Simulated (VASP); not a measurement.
# Zr2Ir (I4/mcm) in VASP: notebook

Zr2Ir is run at these levels: PBEsol; tasks: single point.

All numbers are computed with VASP 6.6.1; they aren't measurements. Logs are shortened: lines on timing, memory, paths and dates and some standing lists are left out, and cuts for length are marked.

**1. The cell of the first run**

Symmetry: I4/mcm, No. 140, tetragonal system. Conventional cell: a = 6.408 Å, b = 6.408 Å, c = 5.572 Å, α = 90.00°, β = 90.00°, γ = 90.00°. Zr (site symmetry m2m) has 4 Ir at 2.76 Å and 11 Zr at 3.02 to 3.51 Å within 3.6 Å. Ir (site symmetry 422) has 8 Zr at 2.76 Å and 2 Ir at 2.79 Å within 3.6 Å.

**2. Single point, PBEsol (19.06 Å³/atom)**

File INCAR:

```
SYSTEM = Zr2Ir
ALGO = Fast ; EDIFF = 1E-6
ENCUT = 520 ; GGA = PS
ISIF = 2 ; ISMEAR = 0
LASPH = .True. ; LCHARG = .False.
LREAL = .False. ; LWAVE = .False.
NBANDS = 42 ; NELM = 100
PREC = Accurate ; SIGMA = 0.1
```

File KPOINTS:

```
k-points
0
Gamma
  8 8 8
  0 0 0
```

File POSCAR:

```
Zr2Ir
1.0
   -3.2039101163      3.2039101163      2.7858321060
    3.2039101163     -3.2039101163      2.7858321060
    3.2039101163      3.2039101163     -2.7858321060
Zr Ir
4 2
Direct
    0.6666993735      0.1666993735      0.8333987470
    0.3333006265      0.8333006265      0.1666012530
    0.8333006265      0.6666993735      0.5000000000
    0.1666993735      0.3333006265      0.5000000000
    0.7500000000      0.7500000000      0.0000000000
    0.2500000000      0.2500000000      0.0000000000
```

Potentials or basis: VASP PAW PBE potentials, release 64 (Zr_sv, Ir).

Started as:

```bash
> cat potpaw_PBE.64/Zr_sv/POTCAR potpaw_PBE.64/Ir/POTCAR > POTCAR
> mpirun -np 1 vasp_std > vasp.out
```

OUTCAR:

```text
SYSTEM = Zr2Ir
   EDIFF = 1E-6
   ENCUT = 520
   GGA = PS
   ISIF = 2
   ISMEAR = 0
   LASPH = .True.
   LREAL = .False.
   NELM = 100
   PREC = Accurate

 ion  position               nearest neighbor table
   1  0.667  0.167  0.833-   6 2.76   5 2.76   5 2.76   6 2.76   2 3.02   2 3.17   2 3.17   3 3.38
                             4 3.38   3 3.38   4 3.38   4 3.51   3 3.51   3 3.51   4 3.51
   2  0.333  0.833  0.167-   6 2.76   5 2.76   5 2.76   6 2.76   1 3.02   1 3.17   1 3.17   4 3.38
                             3 3.38   3 3.38   4 3.38   3 3.51   4 3.51   3 3.51   4 3.51
   3  0.833  0.667  0.500-   6 2.76   6 2.76   5 2.76   5 2.76   4 3.02   4 3.17   4 3.17   1 3.38
                             2 3.38   1 3.38   2 3.38   2 3.51   1 3.51   1 3.51   2 3.51
   4  0.167  0.333  0.500-   5 2.76   5 2.76   6 2.76   6 2.76   3 3.02   3 3.17   3 3.17   1 3.38
                             2 3.38   2 3.38   1 3.38   1 3.51   2 3.51   1 3.51   2 3.51
   5  0.750  0.750  0.000-   2 2.76   1 2.76   4 2.76   4 2.76   3 2.76   3 2.76   1 2.76   2 2.76
                             6 2.79   6 2.79
   6  0.250  0.250  0.000-   2 2.76   1 2.76   3 2.76   3 2.76   4 2.76   4 2.76   1 2.76   2 2.76
                             5 2.79   5 2.79

  LATTYP: Found a body centered tetragonal cell.
 ALAT       =     6.4078202326
 C/A-ratio  =     0.8695100689

  Lattice vectors:

 A1 = (  -3.2039101163,   3.2039101163,   2.7858321060)
 A2 = (   3.2039101163,  -3.2039101163,   2.7858321060)
 A3 = (   3.2039101163,   3.2039101163,  -2.7858321060)

Analysis of symmetry for initial positions (statically):
=====================================================================
 Subroutine PRICEL returns:
 Original cell was already a primitive cell.

 Routine SETGRP: Setting up the symmetry group for a
 body centered tetragonal supercell.

 Subroutine GETGRP returns: Found 16 space group operations
 (whereof  8 operations were pure point group operations)
 out of a pool of 16 trial point group operations.

The static configuration has the point symmetry C_4h.
 The point group associated with its full space group is D_4h.

Analysis of symmetry for dynamics (positions and initial velocities):
=====================================================================
 Subroutine PRICEL returns:
 Original cell was already a primitive cell.

 Routine SETGRP: Setting up the symmetry group for a
 body centered tetragonal supercell.

 Subroutine GETGRP returns: Found 16 space group operations
 (whereof  8 operations were pure point group operations)
 out of a pool of 16 trial point group operations.

The dynamic configuration has the point symmetry C_4h.
 The point group associated with its full space group is D_4h.

 Subroutine INISYM returns: Found 16 space group operations
 (whereof  8 operations are pure point group operations),
 and found     1 'primitive' translations

----------------------------------------------------------------------------------------

                                     Primitive cell

  volume of cell :     114.3867

  direct lattice vectors                    reciprocal lattice vectors
    -3.203910116  3.203910116  2.785832106     0.000000000  0.156059309  0.179479588
     3.203910116 -3.203910116  2.785832106     0.156059309  0.000000000  0.179479588
     3.203910116  3.203910116 -2.785832106     0.156059309  0.156059309  0.000000000

  length of vectors
     5.318922879  5.318922879  5.318922879     0.237839086  0.237839086  0.220701192

  position of ions in fractional coordinates (direct lattice)
     0.666699374  0.166699374  0.833398747
     0.333300626  0.833300626  0.166601253
     0.833300626  0.666699374  0.500000000
     0.166699374  0.333300626  0.500000000
     0.750000000  0.750000000  0.000000000
     0.250000000  0.250000000  0.000000000

  ion indices of the primitive-cell ions
   primitive index   ion index
                 1           1
                 2           2
                 3           3
                 4           4
                 5           5
                 6           6

----------------------------------------------------------------------------------------

 KPOINTS: k-points

Automatic generation of k-mesh.
 Grid dimensions read from file:
 generate k-points for:    8    8    8

 Generating k-lattice:

  Cartesian coordinates                     Fractional coordinates (reciprocal lattice)
     0.000000000  0.019507414  0.022434949     0.125000000  0.000000000  0.000000000
     0.019507414  0.000000000  0.022434949     0.000000000  0.125000000  0.000000000
     0.019507414  0.019507414  0.000000000     0.000000000  0.000000000  0.125000000

  Length of vectors
     0.029729886  0.029729886  0.027587649

  Shift w.r.t. Gamma in fractional coordinates (k-lattice)
     0.000000000  0.000000000  0.000000000

 Subroutine IBZKPT returns following result:
 ===========================================

 Found     59 irreducible k-points:

 Following reciprocal coordinates:
            Coordinates               Weight
  0.000000  0.000000  0.000000      1.000000
  0.125000  0.000000  0.000000      8.000000
  0.250000  0.000000  0.000000      8.000000
  0.375000  0.000000  0.000000      8.000000
  0.500000  0.000000  0.000000      4.000000
  0.125000  0.125000  0.000000      8.000000
[... 16 lines left out ...]
  0.250000  0.125000  0.125000     16.000000
  0.375000  0.125000  0.125000      8.000000
 [... further k-points ...]
   k-points           NKPTS =     59   k-points in BZ     NKDIM =     59   number of bands    NBANDS=     42
   number of dos      NEDOS =    301   number of ions     NIONS =      6
   total plane-waves  NPLWV =  64000
   dimension x,y,z NGX =    40 NGY =   40 NGZ =   40
   dimension x,y,z NGXF=    80 NGYF=   80 NGZF=   80
   ions per type =               4   2
   NGX,Y,Z   is equivalent  to a cutoff of  12.50, 12.50, 12.50 a.u.
   NGXF,Y,Z  is equivalent  to a cutoff of  25.00, 25.00, 25.00 a.u.
 SYSTEM =  Zr2Ir
   PREC   = accura    normal or accurate (medium, high low for compatibility)
   ISTART =      0    job   : 0-new  1-cont  2-samecut
   ICHARG =      2    charge: 1-file 2-atom 10-const
   ISPIN  =      1    spin polarized calculation?
   LNONCOLLINEAR =      F non collinear calculations
   LSORBIT =      F    spin-orbit coupling
   LASPH  =      T    aspherical Exc in radial PAW
   ENCUT  =  520.0 eV  38.22 Ry    6.18 a.u.   9.89  9.89  9.89*2*pi/ulx,y,z
   NELM   =    100;   NELMIN=  2; NELMDL= -5     # of ELM steps
   EDIFF  = 0.1E-05   stopping-criterion for ELM
   LREAL  =      F    real-space projection
   EDIFFG = 0.1E-04   stopping-criterion for IOM
   NSW    =      0    number of steps for IOM
   IBRION =     -1    ionic relax: 0-MD 1-quasi-New 2-CG
   NFREE  =      0    steps in history (QN), initial steepest desc. (CG)
   ISIF   =      2    stress and relaxation
   ISYM   =      2    0-nonsym 1-usesym 2-fastsym
   POTIM  = 0.5000    time-step for ionic-motion
   TEBEG  =    0.0;   TEEND  =   0.0 temperature during run
   PSTRESS=    0.0 pullay stress
   NELECT =      66.0000    total number of electrons
   NUPDOWN=      -1.0000    fix difference up-down
   EMIN   =  10.00;   EMAX   =-10.00  energy-range for DOS
   EFERMI =   0.00;   METHOD = LEGACY
   ISMEAR =     0;   SIGMA  =   0.10  broadening in eV -4-tet -1-fermi 0-gaus
   EFERMI_NEDOS =   21; number of points for ismear=-14 and -15
   IALGO  =     68    algorithm
   IMIX   =      4    mixing-type and parameters
     AMIX     =   0.40;   BMIX     =  1.00
     AMIX_MAG =   1.60;   BMIX_MAG =  1.00
  volume/ion in A,a.u.               =      19.06       128.65
  Fermi-wavevector in a.u.,A,eV,Ry     =   1.362901  2.575509 25.272807  1.857499
  Thomas-Fermi vector in A             =   2.489350
   LORBIT       =      0    0 simple, 1 ext, 2 COOP (PROOUT), +10 PAW based schemes
   GGA     = PS    functional components
   LHFCALC =     F    Hartree Fock is set to
   AEXX    =    0.0000 exact exchange contribution
   IVDW    =     0    specifies the selected vdW correction
   LEPSILON=     F    determine dielectric tensor
   LRPA    =     F    only Hartree local field effects (RPA)
 non-spin polarized calculation
 RMM-DIIS sequential band-by-band and
 Gauss-broadening in eV      SIGMA  =   0.10
  energy-cutoff  :      520.00
  volume of cell :      114.39
 maximum number of plane-waves:      3100
   NGX = 19   NGY = 19   NGZ = 19

 number of electron      66.0000001 magnetization

 Free energy of the ion-electron system (eV)
  ---------------------------------------------------
  ext. energy  EPLUGINS =         0.00000000
  ---------------------------------------------------
  free energy    TOTEN  =       -59.98310004 eV

  energy without entropy =      -59.94602453  energy(sigma->0) =      -59.96456229

 E-fermi :   9.6191     XC(G=0): -12.1679

 val. band max:        9.6153753822   @ k =   0.3750   0.3750   0.0000
 cond. band min:       9.6301062766   @ k =   0.5000   0.5000   0.2500
 fundamental gap:      0.0147308944
 Fermi energy:         9.6190862964

 k-point     1 :       0.0000    0.0000    0.0000
  band No.  band energies     occupation
      1     -38.8326      2.00000
      2     -38.7492      2.00000
      3     -38.6883      2.00000
      4     -38.6883      2.00000
      5     -17.2260      2.00000
      6     -17.0323      2.00000
[... 34 lines left out ...]
     41      11.7810      0.00000
     42      12.3612      0.00000

 k-point     2 :       0.1250    0.0000    0.0000
  band No.  band energies     occupation
      1     -38.8268      2.00000
      2     -38.7486      2.00000
      3     -38.6917      2.00000
      4     -38.6907      2.00000
      5     -17.2341      2.00000
      6     -17.0943      2.00000
[... 979 lines left out ...]
     41      12.7258      0.00000
     42      12.9697      0.00000

 k-point    24 :       0.3750    0.1250    0.1250
  band No.  band energies     occupation
      1     -38.7634      2.00000
      2     -38.7634      2.00000
      3     -38.7139      2.00000
      4     -38.7139      2.00000
      5     -17.2098      2.00000
      6     -17.2098      2.00000
[... 34 lines left out ...]
     41      13.1162      0.00000
     42      13.6955      0.00000

 [... further k-points ...]

------------------------ aborting loop because EDIFF is reached ----------------------------------------

  FORCE on cell =-STRESS in cart. coord.  units (eV):
  Direction    XX          YY          ZZ          XY          YZ          ZX
  --------------------------------------------------------------------------------------
  -------------------------------------------------------------------------------------
  Total        3.3492544      3.3492544      3.5564243      0.0000000      0.0000000      0.0000000
  in kB       46.9119130     46.9119130     49.8136746      0.0000000      0.0000000      0.0000000
  external PRESSURE =      47.8791669 kB  Pullay stress =       0.0000000 kB

 VOLUME and BASIS-vectors are now :
 -----------------------------------------------------------------------------
  energy-cutoff  :      520.00
  volume of cell :      114.39
      direct lattice vectors                 reciprocal lattice vectors
    -3.203910116  3.203910116  2.785832106     0.000000000  0.156059309  0.179479588
     3.203910116 -3.203910116  2.785832106     0.156059309  0.000000000  0.179479588
     3.203910116  3.203910116 -2.785832106     0.156059309  0.156059309  0.000000000

 POSITION                                       TOTAL-FORCE (eV/Angst)
 -----------------------------------------------------------------------------------
      1.06818      4.27209      0.00000        -0.004150     -0.004150     -0.000000
      2.13573     -1.06818      2.78583         0.004150      0.004150      0.000000
      1.06818      2.13573      2.78583        -0.004150      0.004150      0.000000
      2.13573      1.06818      0.00000         0.004150     -0.004150      0.000000
      0.00000      0.00000      4.17875         0.000000     -0.000000      0.000000
      0.00000      0.00000      1.39292         0.000000      0.000000      0.000000
 -----------------------------------------------------------------------------------
    total drift:                               -0.000000     -0.000000      0.000000

  FREE ENERGIE OF THE ION-ELECTRON SYSTEM (eV)
  ---------------------------------------------------
  free  energy   TOTEN  =       -59.9831000422 eV

  energy  without entropy=      -59.9460245349  energy(sigma->0) =      -59.96456229
```

It took 7.1 min on 1 thread of AMD EPYC 9R45 (Zen 5), shared host; peak memory 0.37 GiB.

Results:

* Free energy: -59.9831 eV
* Pressure: 4.8 GPa
* Largest force: 0.006 eV/Å
* Band gap on the k mesh: zero (bands 33 and 34 overlap by 0.93 eV)

Forces on the atoms (eV/Å):
```
Zr  -0.004 -0.004  0.000
Zr   0.004  0.004  0.000
Zr  -0.004  0.004  0.000
Zr   0.004 -0.004  0.000
Ir   0.000  0.000  0.000
Ir   0.000  0.000  0.000
```

Stress tensor (GPa, compression positive):
```
4.69 0.00 0.00
0.00 4.69 0.00
0.00 0.00 4.98
```

Levels at points of the mesh, in eV from the Fermi level:
```
           k point  band 31  band 32  band 33  band 34  band 35  band 36
(0.00, 0.00, 0.00)    -0.37     0.42     0.42     0.46     0.47     0.47
(0.50, 0.00, 0.00)    -0.29    -0.29    -0.12    -0.12     0.74     0.74
(0.50, 0.50, 0.00)    -0.55    -0.46     0.23     0.30     0.30     0.61
(0.50, 0.50, 0.50)    -0.34    -0.23    -0.14    -0.11    -0.11     1.63
```

Caveat: the cell stands under pressure; the PAW data sets were made with another functional, which shifts forces and pressure a little; spin-orbit coupling is left out, which moves the levels of the heavy elements.

**3. Single point, PBEsol**

This run uses another cell than the first one, of 19.65 Å³/atom.

File INCAR:

```
SYSTEM = Zr2Ir
PREC = Accurate
ENCUT = 520
EDIFF = 1E-6
ISMEAR = 0
SIGMA = 0.1
LREAL = .False.
LASPH = .True.
NELM = 100
ALGO = Fast
ISIF = 2
LWAVE = .False.
LCHARG = .False.
GGA = PS
NBANDS = 42
```

File KPOINTS:

```
regular mesh
0
Gamma
  8 8 8
  0 0 0
```

File POSCAR:

```
Zr2Ir
1.0
   -3.2306412552      3.2306412552      2.8246613207
    3.2306412552     -3.2306412552      2.8246613207
    3.2306412552      3.2306412552     -2.8246613207
Zr Ir
4 2
Direct
    0.6691524689      0.1691524689      0.8383049377
    0.3308475311      0.8308475311      0.1616950623
    0.8308475311      0.6691524689      0.5000000000
    0.1691524689      0.3308475311      0.5000000000
    0.7500000000      0.7500000000      0.0000000000
    0.2500000000      0.2500000000      0.0000000000
```

Potentials or basis: VASP PAW PBE potentials, release 64 (Zr_sv, Ir).

Started as:

```bash
> cat potpaw_PBE.64/Zr_sv/POTCAR potpaw_PBE.64/Ir/POTCAR > POTCAR
> mpirun -np 1 vasp_std > vasp.out
```

Run time: 7.7 min. Hardware: 1 thread of AMD EPYC 9R45 (Zen 5), shared host; peak memory 0.37 GiB.

The run converged. Its results:

```yaml
Free_energy: -60.0388 eV
Pressure: 0.2 GPa
Band_gap_on_the_k_mesh: zero (bands 33 and 34 overlap by 0.90 eV)
```

Stress tensor (GPa, compression positive):
```
0.15 0.00 0.00
0.00 0.15 0.00
0.00 0.00 0.32
```

Levels at points of the mesh, in eV from the Fermi level:
```csv
k point,band 29,band 30,band 31,band 32,band 33,band 34,band 35,band 36,band 37,band 38
"(0.00, 0.00, 0.00)",-0.71,-0.71,-0.31,0.44,0.44,0.44,0.44,0.47,0.75,1.58
"(0.50, 0.00, 0.00)",-1.66,-1.66,-0.34,-0.34,-0.09,-0.09,0.66,0.66,1.43,1.43
"(0.50, 0.50, 0.00)",-1.06,-0.83,-0.56,-0.48,0.21,0.26,0.36,0.51,0.66,1.69
"(0.50, 0.50, 0.50)",-1.82,-1.82,-0.32,-0.22,-0.19,-0.19,-0.17,1.49,1.49,2.31
```

Caveat: the PAW data sets were made with another functional, which shifts forces and pressure a little; spin-orbit coupling is left out, which moves the levels of the heavy elements.

The gap in the log of VASP goes by the Fermi energy; the results here count the filled bands.